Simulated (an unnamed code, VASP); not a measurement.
# MnBi2Te4 in two plane-wave programs, part 2 of 2

Wanted: the spread between two codes on one cell, functional and k mesh. The cell is taken from a series of runs on this material, whose earlier steps may have relaxed, scaled, displaced or heated it; both programs get it as it stands.

VASP 6.6.1 and the unnamed code.

So far: The structure; the unnamed code: single point, PBEsol.

### 3. VASP: single point, PBEsol

Level of this step: PBEsol, spin-polarised from a ferromagnetic start; plane waves and PAW (Mn_pv, Bi_d, Te) (VASP).

The same cell, functional, mesh and smearing now go to VASP, with its own data sets.

Lines of VASP's logs that name or quote its potential files are left out.

File INCAR:

```
SYSTEM = MnBi2Te4
PREC = Accurate
ENCUT = 400
EDIFF = 1E-06
NELM = 200
ISMEAR = -1
SIGMA = 0.02
LREAL = .FALSE.
ALGO = Normal
GGA = PS
NBANDS = 143
ISPIN = 2
MAGMOM = 4.35 4.35 4.35 0.04 0.04 0.04 0.04 0.04 0.04 0.05 0.05 0.05 0.05 0.05 0.05 0.03 0.03 0.03 0.03 0.03 0.03
LASPH = .TRUE.
LMAXMIX = 4
LORBIT = 11
LWAVE = .FALSE.
LCHARG = .FALSE.
ISIF = 2
GGA_COMPAT = .FALSE.
KPAR = 4
```

File POSCAR:

```
MnBi2Te4
1.0
   -2.1668500000      1.2510314308     13.6367666667
    6.5005500000     -3.7530942924      0.0000000000
    6.5005500000      3.7530942924      0.0000000000
Mn Bi Te
3 6 12
Direct
    1.0000000000      1.0000000000      0.0000000000
    1.0000000000      0.3333333333      0.3333333333
    1.0000000000      0.6666666667      0.6666666667
    0.2747000000      0.4249000000      0.0000000000
    0.2747000000      0.7582333333      0.3333333333
    0.2747000000      0.0915666667      0.6666666667
    0.7253000000      0.5751000000      0.0000000000
    0.7253000000      0.9084333333      0.3333333333
    0.7253000000      0.2417666667      0.6666666667
    0.3999000000      0.1333000000      0.0000000000
    0.3999000000      0.4666333333      0.3333333333
    0.3999000000      0.7999666667      0.6666666667
    0.6001000000      0.8667000000      0.0000000000
    0.6001000000      0.2000333333      0.3333333333
    0.6001000000      0.5333666667      0.6666666667
    0.8832000000      0.2944000000      0.0000000000
    0.8832000000      0.6277333333      0.3333333333
    0.8832000000      0.9610666667      0.6666666667
    0.1168000000      0.7056000000      0.0000000000
    0.1168000000      0.0389333333      0.3333333333
    0.1168000000      0.3722666667      0.6666666667
```

File KPOINTS:

```
Automatic mesh
0
Gamma
2 4 4
0 0 0
```

PAW data sets: Mn_pv, Bi_d and Te (PBE family, release 64).

The run is started by

```sh
mpirun -np 4 vasp_std
```

Numbers of over 12 decimals in the logs are rounded to 6 here.

What it wrote:

```text
[banner, memory and clock lines left out]
running    4 mpi-ranks, on    1 nodes
 distrk:  each k-point on    1 cores,    4 groups
 distr:  one band on    1 cores,    1 groups

 POSCAR found type information on POSCAR MnBiTe
 POSCAR found :  3 types and      21 ions
|                                                                             |
|               ----> ADVICE to this user running VASP <----                  |
|                                                                             |
|     You have a (more or less) 'large supercell' and for larger cells it     |
|     might be more efficient to use real-space projection operators.         |
|     Therefore, try LREAL= Auto in the INCAR file.                           |
|     Mind: For very accurate calculation, you might also keep the            |
|     reciprocal projection scheme (i.e. LREAL=.FALSE.).                      |
|                                                                             |

|                                                                             |
|               ----> ADVICE to this user running VASP <----                  |
|                                                                             |
|     You enforced a specific xc type in the INCAR file but a different       |
|     [... a line on the potential file left out ...]
|     I HOPE YOU KNOW WHAT YOU ARE DOING!                                     |
|                                                                             |

 LDA part: xc-table for (Slater+PW92), standard interpolation
 POSCAR, INCAR and KPOINTS ok, starting setup
 FFT: planning ... GRIDC
 FFT: planning ... GRID_SOFT
 FFT: planning ... GRID
 WAVECAR not read
 entering main loop
       N       E                     dE             d eps       ncg     rms          rms(c)
DAV:   1     0.189277948352E+04    0.18928E+04   -0.79121E+04  8928   0.114E+03
DAV:   2     0.137257359956E+03   -0.17555E+04   -0.16591E+04  8656   0.334E+02
DAV:   3    -0.902467093555E+02   -0.22750E+03   -0.21853E+03  9650   0.142E+02
DAV:   4    -0.103140043222E+03   -0.12893E+02   -0.12762E+02  9256   0.342E+01
DAV:   5    -0.103760925643E+03   -0.62088E+00   -0.62040E+00 10848   0.752E+00    0.214E+01
DAV:   6    -0.102672725305E+03    0.10882E+01   -0.27258E+01  9254   0.218E+01    0.335E+01
DAV:   7    -0.998238318927E+02    0.28489E+01   -0.14747E+01  9754   0.196E+01    0.134E+01
DAV:   8    -0.100085433241E+03   -0.26160E+00   -0.19357E+00  8888   0.369E+00    0.723E+00
DAV:   9    -0.998174698757E+02    0.26796E+00   -0.62909E-01  8827   0.431E+00    0.246E+00
DAV:  10    -0.998831640912E+02   -0.65694E-01   -0.32689E-01  9080   0.129E+00    0.170E+00
DAV:  11    -0.998828740415E+02    0.29005E-03   -0.36041E-02  8922   0.788E-01    0.827E-01
DAV:  12    -0.998833342188E+02   -0.46018E-03   -0.10794E-02  9264   0.411E-01    0.325E-01
DAV:  13    -0.998849836285E+02   -0.16494E-02   -0.34274E-03  9250   0.133E-01    0.129E-01
DAV:  14    -0.998855375317E+02   -0.55390E-03   -0.25100E-04  9176   0.399E-02    0.755E-02
DAV:  15    -0.998857039998E+02   -0.16647E-03   -0.58658E-05  9153   0.288E-02    0.567E-02
DAV:  16    -0.998858477119E+02   -0.14371E-03   -0.58549E-05  8808   0.204E-02    0.248E-02
DAV:  17    -0.998858700386E+02   -0.22327E-04   -0.19469E-05  8576   0.963E-03    0.157E-02
DAV:  18    -0.998858709032E+02   -0.86456E-06   -0.28352E-06  7921   0.552E-03
   1 F= -.99885871E+02 E0= -.99885871E+02  d E =-.667583E-06  mag=    14.9998
```

From OUTCAR (step 3):

```text
ion  position               nearest neighbor table
   1  0.000  0.000  0.000-  18 2.97  20 2.97  19 2.97  16 2.97  17 2.97  21 2.97
   2  0.000  0.333  0.333-  16 2.97  20 2.97  17 2.97  19 2.97  18 2.97  21 2.97
   3  0.000  0.667  0.667-  19 2.97  18 2.97  21 2.97  16 2.97  20 2.97  17 2.97
   4  0.275  0.425  0.000-  11 3.03  10 3.03  12 3.03  21 3.30  19 3.30  20 3.30
   5  0.275  0.758  0.333-  11 3.03  10 3.03  12 3.03  19 3.30  20 3.30  21 3.30
   6  0.275  0.092  0.667-  10 3.03  12 3.03  11 3.03  21 3.30  19 3.30  20 3.30
   7  0.725  0.575  0.000-  15 3.03  13 3.03  14 3.03  17 3.30  16 3.30  18 3.30
   8  0.725  0.908  0.333-  13 3.03  14 3.03  15 3.03  17 3.30  16 3.30  18 3.30
   9  0.725  0.242  0.667-  15 3.03  13 3.03  14 3.03  16 3.30  18 3.30  17 3.30
  10  0.400  0.133  0.000-   6 3.03   4 3.03   5 3.03
  11  0.400  0.467  0.333-   4 3.03   5 3.03   6 3.03
  12  0.400  0.800  0.667-   6 3.03   4 3.03   5 3.03
  13  0.600  0.867  0.000-   8 3.03   7 3.03   9 3.03
  14  0.600  0.200  0.333-   8 3.03   7 3.03   9 3.03
  15  0.600  0.533  0.667-   7 3.03   9 3.03   8 3.03
  16  0.883  0.294  0.000-   2 2.97   1 2.97   3 2.97   9 3.30   7 3.30   8 3.30
  17  0.883  0.628  0.333-   2 2.97   1 2.97   3 2.97   7 3.30   8 3.30   9 3.30
  18  0.883  0.961  0.667-   1 2.97   3 2.97   2 2.97   9 3.30   7 3.30   8 3.30
  19  0.117  0.706  0.000-   3 2.97   1 2.97   2 2.97   5 3.30   4 3.30   6 3.30
  20  0.117  0.039  0.333-   1 2.97   2 2.97   3 2.97   5 3.30   4 3.30   6 3.30
  21  0.117  0.372  0.667-   3 2.97   1 2.97   2 2.97   4 3.30   6 3.30   5 3.30

  LATTYP: Found a base centered monoclinic cell.
 ALAT       =     7.5061885848
 B/A-ratio  =     1.7320508076
 C/A-ratio  =     1.8470632279
 COS(beta)  =    -0.1804666610

 Subroutine GETGRP returns: Found  4 space group operations
 (whereof  4 operations were pure point group operations)

The static configuration has the point symmetry C_2h.

 Found     14 irreducible k-points:

   k-points           NKPTS =     14   k-points in BZ     NKDIM =     14   number of bands    NBANDS=    143

   dimension x,y,z NGX =    90 NGY =   50 NGZ =   50
   dimension x,y,z NGXF=   180 NGYF=  100 NGZF=  100

   ENCUT  =  400.0 eV  29.40 Ry    5.42 a.u.  22.61 12.24 12.24*2*pi/ulx,y,z

   NELECT =     201.0000    total number of electrons

 k-points in reciprocal lattice and weights: Automatic mesh
   0.00000000  0.00000000  0.00000000       0.031
   0.50000000  0.00000000  0.00000000       0.031
   0.00000000  0.25000000  0.00000000       0.125
   0.50000000  0.25000000  0.00000000       0.125
   0.00000000  0.50000000  0.00000000       0.062
   0.50000000  0.50000000  0.00000000       0.062
  -0.00000000  0.00000000  0.25000000       0.062
   0.50000000  0.00000000  0.25000000       0.062
   0.00000000  0.50000000  0.25000000       0.062
[...]
-0.00000000  0.00000000  0.50000000       0.031
   0.50000000  0.00000000  0.50000000       0.031

 average (electrostatic) potential at core
       1 -68.7855       2 -68.7855       3 -68.7855       4-105.0909       5-105.0909
       6-105.0909       7-105.0909       8-105.0909       9-105.0909      10 -88.2533
      11 -88.2533      12 -88.2533      13 -88.2533      14 -88.2533      15 -88.2533
      16 -87.8591      17 -87.8591      18 -87.8591      19 -87.8591      20 -87.8591
      21 -87.8591

 E-fermi :   6.2650

 spin component 1
 k-point     1 :       0.0000    0.0000    0.0000
  band No.  band energies     occupation
    ...
    104       5.6814      1.00000
    105       5.6814      1.00000
    106       5.7172      1.00000
    107       5.7173      1.00000
    108       6.0131      1.00000
    109       6.4641      0.00005
    110       7.0805      0.00000
    111       7.0805      0.00000
    112       7.3284      0.00000
    113       7.3488      0.00000
    ...

 k-point     2 :       0.5000    0.0000    0.0000
  band No.  band energies     occupation
    ...
    104       5.6455      1.00000
    105       5.6455      1.00000
    106       5.7242      1.00000
    107       5.8300      1.00000
    108       5.8301      1.00000
    109       6.7431      0.00000
    110       7.0900      0.00000
    111       7.0900      0.00000
    112       7.1354      0.00000
    113       7.1354      0.00000
    ...

 k-point     3 :       0.0000    0.2500    0.0000
  band No.  band energies     occupation
    ...
    104       5.5248      1.00000
    105       5.5634      1.00000
    106       5.6246      1.00000
    107       5.6829      1.00000
    108       5.7335      1.00000
    109       6.9715      0.00000
    110       6.9943      0.00000
    111       7.1739      0.00000
    112       7.3525      0.00000
    113       7.3844      0.00000
    ...

 k-point     4 :       0.5000    0.2500    0.0000
  band No.  band energies     occupation
    ...
    104       5.4293      1.00000
    105       5.4760      1.00000
    106       5.6829      1.00000
    107       5.8138      1.00000
    108       5.9613      1.00000
    109       6.9714      0.00000
    110       7.0491      0.00000
    111       7.0864      0.00000
    112       7.3702      0.00000
    113       7.6070      0.00000
    ...

 k-point     5 :       0.0000    0.5000    0.0000
  band No.  band energies     occupation
    ...
    104       5.4688      1.00000
    105       5.6058      1.00000
    106       5.6058      1.00000
    107       5.7560      1.00000
    108       5.7560      1.00000
    109       6.7048      0.00000
    110       7.1440      0.00000
    111       7.1440      0.00000
    112       7.2429      0.00000
    113       7.5934      0.00000
    ...

 k-point     6 :       0.5000    0.5000    0.0000
  band No.  band energies     occupation
    ...
    104       5.3447      1.00000
    105       5.3447      1.00000
    106       5.7644      1.00000
    107       5.7972      1.00000
    108       5.7972      1.00000
    109       6.9304      0.00000
    110       7.1216      0.00000
    111       7.1788      0.00000
    112       7.1788      0.00000
    113       7.5092      0.00000
    ...

  Total       -6.7747040     -6.7522105     -7.1516069      0.0194799     -0.0287155      0.0497367
  in kB      -16.3124774    -16.2583165    -17.2200033      0.0469047     -0.0691427      0.1197586
  external PRESSURE =     -16.5969324 kB  Pullay stress =       0.0000000 kB

  energy-cutoff  :      400.00
  volume of cell :      665.40
      direct lattice vectors                 reciprocal lattice vectors
    -2.166850000  1.251031431 13.636766667     0.000000000  0.000000000  0.073331166
     6.500550000 -3.753094292  0.000000000     0.076916569 -0.133223405  0.024443722
     6.500550000  3.753094292  0.000000000     0.076916569  0.133223405  0.000000000

 POSITION                                       TOTAL-FORCE (eV/Angst)
 -----------------------------------------------------------------------------------
      0.00000      0.00000      0.00000         0.000000     -0.000000      0.000000
      4.33370      0.00000      0.00000         0.000000     -0.000000      0.000000
      8.66740      0.00000      0.00000         0.000000     -0.000000      0.000000
      2.16685     -1.25103      3.74602         0.000848     -0.000490     -0.308739
      6.50055     -1.25103      3.74602         0.000848     -0.000490     -0.308739
      4.33370      2.50206      3.74602         0.000848     -0.000490     -0.308739
      2.16685     -1.25103      9.89075        -0.000848      0.000490      0.308739
      6.50055     -1.25103      9.89075        -0.000848      0.000490      0.308739
      4.33370      2.50206      9.89075        -0.000848      0.000490      0.308739
     -0.00000      0.00000      5.45334        -0.001617      0.000934      0.108947
      4.33370     -0.00000      5.45334        -0.001617      0.000934      0.108947
      8.66740      0.00000      5.45334        -0.001617      0.000934      0.108947
      4.33370     -2.50206      8.18342         0.001617     -0.000934     -0.108947
      2.16685      1.25103      8.18342         0.001617     -0.000934     -0.108947
      6.50055      1.25103      8.18342         0.001617     -0.000934     -0.108947
      0.00000     -0.00000     12.04399        -0.002073      0.001197      0.293290
      4.33370     -0.00000     12.04399        -0.002073      0.001197      0.293290
      8.66740      0.00000     12.04399        -0.002073      0.001197      0.293290
      4.33370     -2.50206      1.59277         0.002073     -0.001197     -0.293290
      2.16685      1.25103      1.59277         0.002073     -0.001197     -0.293290
      6.50055      1.25103      1.59277         0.002073     -0.001197     -0.293290
 -----------------------------------------------------------------------------------
    total drift:                                0.000000     -0.000000      0.000000

  FREE ENERGIE OF THE ION-ELECTRON SYSTEM (eV)
  ---------------------------------------------------
  free  energy   TOTEN  =       -99.8858709032 eV

  energy  without entropy=      -99.8858702356  energy(sigma->0) =      -99.88587057

 total charge
# of ion       s       p       d       tot
------------------------------------------
    1        0.229   6.139   4.905  11.273
    2        0.229   6.139   4.905  11.273
    3        0.229   6.139   4.905  11.273
    4        1.591   1.142   9.947  12.680
    5        1.591   1.142   9.947  12.680
    6        1.591   1.142   9.947  12.680
    7        1.591   1.142   9.947  12.680
    8        1.591   1.142   9.947  12.680
    9        1.591   1.142   9.947  12.680
   10        1.406   1.916   0.026   3.348
   11        1.406   1.916   0.026   3.348
   12        1.406   1.916   0.026   3.348
   13        1.406   1.916   0.026   3.348
   14        1.406   1.916   0.026   3.348
   15        1.406   1.916   0.026   3.348
   16        1.373   1.980   0.024   3.377
   17        1.373   1.980   0.024   3.377
   18        1.373   1.980   0.024   3.377
   19        1.373   1.980   0.024   3.377
   20        1.373   1.980   0.024   3.377
   21        1.373   1.980   0.024   3.377
--------------------------------------------------
tot         26.908  48.643  74.693 150.244

 magnetization (x)
# of ion       s       p       d       tot
------------------------------------------
    1        0.045   0.030   4.162   4.237
    2        0.045   0.030   4.162   4.237
    3        0.045   0.030   4.162   4.237
    4        0.005   0.034   0.003   0.041
    5        0.005   0.034   0.003   0.041
    6        0.005   0.034   0.003   0.041
    7        0.005   0.034   0.003   0.041
    8        0.005   0.034   0.003   0.041
    9        0.005   0.034   0.003   0.041
   10        0.003   0.036   0.001   0.040
   11        0.003   0.036   0.001   0.040
   12        0.003   0.036   0.001   0.040
   13        0.003   0.036   0.001   0.040
   14        0.003   0.036   0.001   0.040
   15        0.003   0.036   0.001   0.040
   16        0.011   0.009   0.006   0.026
   17        0.011   0.009   0.006   0.026
   18        0.011   0.009   0.006   0.026
   19        0.011   0.009   0.006   0.026
   20        0.011   0.009   0.006   0.026
   21        0.011   0.009   0.006   0.026
--------------------------------------------------
tot          0.250   0.558  12.544  13.351

[... 6 further parts left out ...]
```

The magnetic state follows from one typed start and may not be the lowest. The gap is read on the k-mesh alone, so it is an upper bound where the band edges lie off the mesh. The PAW data sets were made with PBE, which is usual practice but a small mismatch for other functionals.

### 4. Differences

Known differences besides the potentials themselves: VASP starts from the moments at which the unnamed code ended; the data sets hold 375 valence electrons in the unnamed code (on PAW files that the input asks for by source) and 201 in VASP; the cutoff is 720 eV in the unnamed code and 400 eV in VASP; the unnamed code makes its cores anew for this functional, VASP keeps those of its PBE data sets; site moments are counted in spheres of each program's own size. Total energies have different zeros and are not compared.

Compared:

| quantity | unnamed code | VASP | difference |
| --- | --- | --- | --- |
| total moment (μB) | 15.00 | 15.00 | 0.00 |
| moment on Mn1 (μB) | 4.35 | 4.24 | +0.11 |
| moment on Mn2 (μB) | 4.35 | 4.24 | +0.11 |
| moment on Mn3 (μB) | 4.35 | 4.24 | +0.11 |

Forces on 10 of the 21 atoms, those with the largest forces and the largest differences (eV/Å; atoms numbered as in POSCAR):

| atom | unnamed code x, y, z | VASP x, y, z |
| --- | --- | --- |
| Bi4 | 0.001, 0.000, -0.296 | 0.001, 0.000, -0.309 |
| Bi5 | 0.001, 0.000, -0.296 | 0.001, 0.000, -0.309 |
| Bi6 | 0.001, 0.000, -0.296 | 0.001, 0.000, -0.309 |
| Bi7 | -0.001, 0.000, 0.296 | -0.001, 0.000, 0.309 |
| Bi8 | -0.001, 0.000, 0.296 | -0.001, 0.000, 0.309 |
| Bi9 | -0.001, 0.000, 0.296 | -0.001, 0.000, 0.309 |
| Te12 | -0.002, 0.001, 0.095 | -0.002, 0.001, 0.109 |
| Te13 | 0.002, -0.001, -0.095 | 0.002, -0.001, -0.109 |
| Te14 | 0.002, -0.001, -0.095 | 0.002, -0.001, -0.109 |
| Te16 | -0.002, 0.001, 0.300 | -0.002, 0.001, 0.293 |

The forces differ by 6.3 meV/Å r.m.s., which is 4.6 % of the r.m.s. force of 0.136 eV/Å (both taken over all components).

### 5. Summary of results

```
r.m.s. force difference (single point, PBEsol) : 6.3 meV/Å
```

In words: The r.m.s. force difference is 6.3 meV/Å (single point, PBEsol), within the 12 meV/Å picked in this series as the mark of a large difference. The data sets hold unlike numbers of valence electrons (375 in the unnamed code and 201 in VASP), so part of the differences may come from the potentials. How closely two codes agree says nothing of how well the functional describes the real material.

[Lines on the potential files, build, host, timing and source positions are cut from VASP's logs without a mark.]

[Logs are printed without paths, hosts, clocks, repeated set-up lines and the standing remarks that a program may print on its own settings, such as how far it seeks lower states.]

[Hosts, paths, dates, database ids (printed as entryN), source tags and the programs' standing remarks are cut or masked in the printed files.]

[VASP runs that did not converge can be left out without a line of their own.]
